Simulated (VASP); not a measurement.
# Ti3Sn in VASP: further runs, part 2 of 2

VASP 6.6.1. The steps go on from the part before.

### Step 3. Single point, PBEsol

This run uses another cell than the first one, of 17.25 Å³/atom.

INCAR reads:

```
PREC = Accurate
ENCUT = 520
EDIFF = 1E-6
ISMEAR = -1
SIGMA = 0.15
LREAL = False
LASPH = True
NELM = 60
ALGO = Normal
ISIF = 2
LWAVE = False
LCHARG = False
GGA = PS
NBANDS = 33
```

KPOINTS reads:

```
regular mesh
0
Gamma
  8 8 8
```

POSCAR reads:

```
Ti3Sn
1.0
    4.0737904200      0.0000000000      0.0000000000
    0.0000000000      4.0737904200      0.0000000000
    0.0000000000      0.0000000000      4.1569290000
Ti Sn
3 1
Direct
    0.5000000000      0.5000000000      0.0000000000
    0.5000000000      0.0000000000      0.5000000000
    0.0000000000      0.5000000000      0.5000000000
    0.0000000000      0.0000000000      0.0000000000
```

Potentials or basis: VASP PAW PBE potentials, release 64 (Ti_sv, Sn_d).

Started as:

```bash
$ cat potpaw_PBE.64/Ti_sv/POTCAR potpaw_PBE.64/Sn_d/POTCAR > POTCAR
$ mpirun -np 1 vasp_std > vasp.out
```

OUTCAR:

```text
PREC = Accurate
   ENCUT = 520
   EDIFF = 1E-6
   ISMEAR = -1
   LREAL = False
   LASPH = True
   NELM = 60
   ISIF = 2
   GGA = PS

 ion  position               nearest neighbor table
   1  0.500  0.500  0.000-   4 2.88   4 2.88   4 2.88   4 2.88   3 2.91   2 2.91   3 2.91   2 2.91
                             3 2.91   2 2.91   3 2.91   2 2.91
   2  0.500  0.000  0.500-   3 2.88   3 2.88   3 2.88   3 2.88   4 2.91   1 2.91   1 2.91   1 2.91
                             4 2.91   4 2.91   4 2.91   1 2.91
   3  0.000  0.500  0.500-   2 2.88   2 2.88   2 2.88   2 2.88   4 2.91   1 2.91   4 2.91   4 2.91
                             1 2.91   4 2.91   1 2.91   1 2.91
   4  0.000  0.000  0.000-   1 2.88   1 2.88   1 2.88   1 2.88   3 2.91   2 2.91   3 2.91   3 2.91
                             3 2.91   2 2.91   2 2.91   2 2.91

  LATTYP: Found a simple tetragonal cell.
 ALAT       =     4.0737904200
 C/A-ratio  =     1.0204081633

  Lattice vectors:

 A1 = (   4.0737904200,   0.0000000000,   0.0000000000)
 A2 = (   0.0000000000,   4.0737904200,   0.0000000000)
 A3 = (   0.0000000000,   0.0000000000,   4.1569290000)

Analysis of symmetry for initial positions (statically):
[... 179 lines left out ...]
 cond. band min:       9.7223571807   @ k =   0.2500   0.0000   0.0000
 fundamental gap:      0.0203751456
 Fermi energy:         9.7146682043

 k-point     1 :       0.0000    0.0000    0.0000
  band No.  band energies     occupation
      1     -46.7467      2.00000
      2     -46.6279      2.00000
      3     -46.6043      2.00000
      4     -23.2955      2.00000
      5     -23.2955      2.00000
      6     -23.2867      2.00000
[... 853 lines left out ...]
     32      11.9445      0.00000
     33      12.3929      0.00000

 [... further k-points ...]

------------------------ aborting loop because EDIFF is reached ----------------------------------------

  FORCE on cell =-STRESS in cart. coord.  units (eV):
  Direction    XX          YY          ZZ          XY          YZ          ZX
  --------------------------------------------------------------------------------------
  -------------------------------------------------------------------------------------
  Total        0.6262614      0.6262614      0.4838132      0.0000000      0.0000000      0.0000000
  in kB       14.5444143     14.5444143     11.2361697      0.0000000      0.0000000      0.0000000
  external PRESSURE =      13.4416661 kB  Pullay stress =       0.0000000 kB

 VOLUME and BASIS-vectors are now :
 -----------------------------------------------------------------------------
  energy-cutoff  :      520.00
  volume of cell :       68.99
      direct lattice vectors                 reciprocal lattice vectors
     4.073790420  0.000000000  0.000000000     0.245471636  0.000000000  0.000000000
     0.000000000  4.073790420  0.000000000     0.000000000  0.245471636  0.000000000
     0.000000000  0.000000000  4.156929000     0.000000000  0.000000000  0.240562203

 POSITION                                       TOTAL-FORCE (eV/Angst)
 -----------------------------------------------------------------------------------
      2.03690      2.03690      0.00000         0.000000      0.000000      0.000000
      2.03690      0.00000      2.07846         0.000000      0.000000      0.000000
      0.00000      2.03690      2.07846         0.000000      0.000000      0.000000
      0.00000      0.00000      0.00000         0.000000      0.000000      0.000000
 -----------------------------------------------------------------------------------
    total drift:                                0.000000      0.000000     -0.000000

  FREE ENERGIE OF THE ION-ELECTRON SYSTEM (eV)
  ---------------------------------------------------
  free  energy   TOTEN  =       -30.7246400920 eV

  energy  without entropy=      -30.3080860547  energy(sigma->0) =      -30.51636307
```

OSZICAR:

```text
N       E                     dE             d eps       ncg     rms          rms(c)
DAV:   1     0.606209696035E+03    0.60621E+03   -0.25062E+04  5046   0.213E+03
DAV:   2     0.482570387967E+02   -0.55795E+03   -0.54629E+03  4967   0.579E+02
DAV:   3    -0.237842301913E+02   -0.72041E+02   -0.69771E+02  6802   0.187E+02
DAV:   4    -0.340393845663E+02   -0.10255E+02   -0.99773E+01  7504   0.575E+01
DAV:   5    -0.345014837657E+02   -0.46210E+00   -0.46164E+00  7219   0.118E+01    0.164E+01
DAV:   6    -0.307516330867E+02    0.37499E+01   -0.17284E+01  6313   0.305E+01    0.380E+00
DAV:   7    -0.307206032504E+02    0.31030E-01   -0.11844E+00  7209   0.723E+00    0.259E+00
DAV:   8    -0.307373431157E+02   -0.16740E-01   -0.24272E-01  6923   0.546E+00    0.155E+00
DAV:   9    -0.307296341360E+02    0.77090E-02   -0.25783E-01  6585   0.447E+00    0.957E-01
DAV:  10    -0.307237573499E+02    0.58768E-02   -0.51151E-02  7137   0.218E+00    0.223E-01
DAV:  11    -0.307244803949E+02   -0.72305E-03   -0.68575E-03  6765   0.610E-01    0.815E-02
DAV:  12    -0.307246495499E+02   -0.16915E-03   -0.46751E-04  7780   0.144E-01    0.257E-02
DAV:  13    -0.307246403604E+02    0.91895E-05   -0.46820E-05  6852   0.597E-02    0.967E-03
DAV:  14    -0.307246400920E+02    0.26841E-06   -0.78147E-06  6552   0.260E-02
   1 F= -.30724640E+02 E0= -.30516363E+02  d E =-.416554E+00
```

stdout:

```text
POSCAR found type information on POSCAR TiSn
 POSCAR found :  2 types and       4 ions
 scaLAPACK will be used
 -----------------------------------------------------------------------------
|                                                                             |
|                                                                             |
|     You enforced a specific xc type in the INCAR file but a different       |
|     I HOPE YOU KNOW WHAT YOU ARE DOING!                                     |
|                                                                             |
 -----------------------------------------------------------------------------

 LDA part: xc-table for (Slater+PW92), standard interpolation
 POSCAR, INCAR and KPOINTS ok, starting setup
 FFT: planning ... GRIDC
 FFT: planning ... GRID_SOFT
 FFT: planning ... GRID
 WAVECAR not read
 entering main loop
```

It took 3.2 min on 1 thread of Intel Xeon 8259CL, shared host; peak memory 0.28 GiB.

What came out:

```yaml
Free_energy: -30.7246 eV
Pressure: 1.3 GPa
Band_gap_on_the_k_mesh: zero (bands 25 and 26 overlap by 0.73 eV)
```

Levels at points of the mesh, in eV from the Fermi level:
```tsv
k point	band 23	band 24	band 25	band 26	band 27	band 28
(0.00, 0.00, 0.00)	-1.16	-1.13	-0.52	-0.23	-0.23	1.57
(0.50, 0.00, 0.00)	-0.70	-0.51	0.35	0.45	0.69	0.92
(0.50, 0.50, 0.00)	-0.53	-0.36	-0.36	0.53	0.53	1.44
(0.00, 0.00, 0.50)	-0.73	-0.55	0.44	0.44	0.52	0.91
(0.50, 0.00, 0.50)	-0.43	-0.36	-0.35	0.60	0.63	1.36
(0.50, 0.50, 0.50)	-1.99	-1.99	0.50	0.50	0.62	0.69
```

Caveat: the PAW data sets were made with another functional, which shifts forces and pressure a little; spin-orbit coupling is left out, which moves the levels of the heavy elements.

### Step 4. Single point, PBEsol

This run uses another cell than the first one, of 17.60 Å³/atom.

INCAR reads:

```
SYSTEM = Ti3Sn
  PREC = Accurate
  ENCUT = 520
  EDIFF = 1E-7
  ISMEAR = -1
  SIGMA = 0.15
  LREAL = .FALSE.
  LASPH = .TRUE.
  NELM = 60
  ALGO = Normal
  ISIF = 2
  LWAVE = .FALSE.
  LCHARG = .FALSE.
  GGA = PS
  NBANDS = 33
```

KPOINTS reads:

```
regular mesh
0
G
  8 8 8
  0 0 0
```

POSCAR, as its differences from that of step 3:

```diff
@@ -2,4 +2,4 @@
 1.0
-    4.0737904200      0.0000000000      0.0000000000
-    0.0000000000      4.0737904200      0.0000000000
+    4.1153597100      0.0000000000      0.0000000000
+    0.0000000000      4.1153597100      0.0000000000
     0.0000000000      0.0000000000      4.1569290000
```

Started as:

```bash
$ cat potpaw_PBE.64/Ti_sv/POTCAR potpaw_PBE.64/Sn_d/POTCAR > POTCAR
$ mpirun -np 1 vasp_std > vasp.out
```

Run time: 3.2 min. Hardware: 1 thread of Intel Xeon 8259CL, shared host; peak memory 0.28 GiB.

The run converged. Its results:

```
Free energy            : -30.7269 eV
Pressure               : -1.1 GPa
Band gap on the k mesh : zero (bands 25 and 26 overlap by 0.82 eV)
```

Stress tensor (GPa, compression positive):
```
-1.05  0.00  0.00
 0.00 -1.05  0.00
 0.00  0.00 -1.21
```

Levels at points of the mesh, in eV from the Fermi level:
```csv
k point,band 22,band 23,band 24,band 25,band 26,band 27,band 28,band 29
"(0.00, 0.00, 0.00)",-1.12,-1.12,-1.11,-0.44,-0.30,-0.30,1.56,1.61
"(0.50, 0.00, 0.00)",-1.89,-0.68,-0.50,0.37,0.42,0.65,0.90,1.64
"(0.50, 0.50, 0.00)",-1.54,-0.48,-0.34,-0.34,0.54,0.54,1.40,1.41
"(0.00, 0.00, 0.50)",-1.90,-0.69,-0.52,0.41,0.41,0.57,0.90,1.58
"(0.50, 0.00, 0.50)",-1.57,-0.43,-0.34,-0.33,0.58,0.59,1.36,1.42
"(0.50, 0.50, 0.50)",-1.98,-1.97,-1.97,0.52,0.52,0.57,0.64,1.62
```

Caveat: the PAW data sets were made with another functional, which shifts forces and pressure a little; spin-orbit coupling is left out, which moves the levels of the heavy elements.

### Step 5. Single point, PBEsol

This run uses another cell than the first one, of 18.32 Å³/atom.

INCAR reads:

```
ALGO = Normal
EDIFF = 1E-7
ENCUT = 520
GGA = PS
ISIF = 2
ISMEAR = -1
LASPH = True
LCHARG = True
LELF = True
LREAL = False
LVHAR = True
LWAVE = False
NBANDS = 33
NELM = 100
PREC = Accurate
SIGMA = 0.15
```

KPOINTS reads:

```
k-points
0
Gamma
  8 8 8
```

POSCAR, as its differences from that of step 4:

```diff
@@ -2,4 +2,4 @@
 1.0
-    4.1153597100      0.0000000000      0.0000000000
-    0.0000000000      4.1153597100      0.0000000000
+    4.1984982900      0.0000000000      0.0000000000
+    0.0000000000      4.1984982900      0.0000000000
     0.0000000000      0.0000000000      4.1569290000
```

Started as:

```bash
$ cat potpaw_PBE.64/Ti_sv/POTCAR potpaw_PBE.64/Sn_d/POTCAR > POTCAR
$ mpirun -np 1 vasp_std > vasp.out
```

It took 3.4 min on 1 thread of Intel Xeon 8259CL, shared host; peak memory 0.28 GiB.

The run converged. Its results:

```yaml
Free_energy: -30.6688 eV
Pressure: -5.4 GPa
Band_gap_on_the_k_mesh: zero (bands 25 and 26 overlap by 0.92 eV)
```

Stress tensor (GPa, compression positive):
```
-5.44  0.00  0.00
 0.00 -5.44  0.00
 0.00  0.00 -5.27
```

Levels at points of the mesh, in eV from the Fermi level:
| k point | band 21 | band 22 | band 23 | band 24 | band 25 | band 26 | band 27 | band 28 | band 29 | band 30 |
| --- | --- | --- | --- | --- | --- | --- | --- | --- | --- | --- |
| (0.00, 0.00, 0.00) | -1.69 | -1.06 | -1.04 | -1.04 | -0.43 | -0.43 | -0.30 | 1.50 | 1.50 | 1.55 |
| (0.50, 0.00, 0.00) | -1.92 | -1.81 | -0.63 | -0.48 | 0.36 | 0.40 | 0.58 | 0.86 | 1.53 | 1.60 |
| (0.50, 0.50, 0.00) | -2.19 | -1.61 | -0.40 | -0.30 | -0.30 | 0.57 | 0.57 | 1.30 | 1.33 | 1.43 |
| (0.00, 0.00, 0.50) | -2.00 | -1.79 | -0.62 | -0.46 | 0.36 | 0.36 | 0.66 | 0.87 | 1.56 | 1.56 |
| (0.50, 0.00, 0.50) | -2.24 | -1.57 | -0.44 | -0.31 | -0.30 | 0.53 | 0.54 | 1.31 | 1.36 | 1.45 |
| (0.50, 0.50, 0.50) | -2.45 | -1.92 | -1.92 | -1.92 | 0.49 | 0.54 | 0.54 | 0.55 | 1.56 | 1.56 |

Caveat: the cell stands under tension; the PAW data sets were made with another functional, which shifts forces and pressure a little; spin-orbit coupling is left out, which moves the levels of the heavy elements.

### Step 6. Single point, PBEsol

This run uses another cell than the first one, of 18.68 Å³/atom.

INCAR reads:

```
PREC = Accurate
ENCUT = 520
EDIFF = 1E-6
ISMEAR = -1
SIGMA = 0.15
LREAL = F
LASPH = T
NELM = 100
ALGO = Normal
ISIF = 2
LWAVE = F
LCHARG = F
GGA = PS
NBANDS = 33
```

KPOINTS reads:

```
Automatic mesh
0
Gamma
  8 8 8
```

POSCAR, as its differences from that of step 5:

```diff
@@ -2,4 +2,4 @@
 1.0
-    4.1984982900      0.0000000000      0.0000000000
-    0.0000000000      4.1984982900      0.0000000000
+    4.2400675800      0.0000000000      0.0000000000
+    0.0000000000      4.2400675800      0.0000000000
     0.0000000000      0.0000000000      4.1569290000
```

Potentials or basis: VASP PAW PBE potentials, release 64 (Ti_sv, Sn_d).

Started as:

```bash
$ cat potpaw_PBE.64/Ti_sv/POTCAR potpaw_PBE.64/Sn_d/POTCAR > POTCAR
$ mpirun -np 1 vasp_std > vasp.out
```

It took 2.9 min on 1 thread of Intel Xeon 8259CL, shared host; peak memory 0.28 GiB.

The run converged. Its results:

* Free energy: -30.6110 eV
* Pressure: -7.3 GPa
* Band gap on the k mesh: zero (bands 25 and 26 overlap by 0.93 eV)

Stress tensor (GPa, compression positive):
```
-7.39  0.00  0.00
 0.00 -7.39  0.00
 0.00  0.00 -7.04
```

Levels at points of the mesh, in eV from the Fermi level:
```
           k point  band 21  band 22  band 23  band 24  band 25  band 26  band 27  band 28  band 29  band 30
(0.00, 0.00, 0.00)    -1.64    -1.04    -1.00    -1.00    -0.49    -0.49    -0.22     1.46     1.46     1.54
(0.50, 0.00, 0.00)    -1.84    -1.77    -0.61    -0.47     0.33     0.42     0.55     0.85     1.48     1.57
(0.50, 0.50, 0.00)    -2.11    -1.64    -0.35    -0.28    -0.28     0.59     0.59     1.25     1.30     1.38
(0.00, 0.00, 0.50)    -1.99    -1.74    -0.59    -0.43     0.34     0.34     0.71     0.85     1.50     1.50
(0.50, 0.00, 0.50)    -2.21    -1.57    -0.44    -0.30    -0.29     0.49     0.52     1.26     1.36     1.42
(0.50, 0.50, 0.50)    -2.41    -1.90    -1.90    -1.89     0.44     0.51     0.55     0.55     1.52     1.52
```

Caveat: the cell stands under tension; the PAW data sets were made with another functional, which shifts forces and pressure a little; spin-orbit coupling is left out, which moves the levels of the heavy elements.

### Step 7. The runs side by side

```csv
cell,gap on the mesh (eV),pressure (GPa)
"a = 4.157 Å, 4 atoms",none,-3.3
"a = 4.074, b = 4.074, c = 4.157 Å, 4 atoms",none,1.3
"a = 4.115, b = 4.115, c = 4.157 Å, 4 atoms",none,-1.1
"a = 4.198, b = 4.198, c = 4.157 Å, 4 atoms",none,-5.4
"a = 4.240, b = 4.240, c = 4.157 Å, 4 atoms",none,-7.3
```

Alike in all rows: task single point; level PBEsol; potentials or basis VASP PAW PBE potentials, release 64 (Ti_sv, Sn_d); no spin polarisation; k mesh 8 × 8 × 8; cutoff (eV) 520; smearing fermi-dirac 0.15 eV.

Caveats: the PAW data sets were made with another functional, which shifts forces and pressure a little; spin-orbit coupling is left out, which moves the levels of the heavy elements; the cell stands under tension (at least some runs).

Total energies depend on the potentials used, so only differences within one code and one set of settings carry meaning.
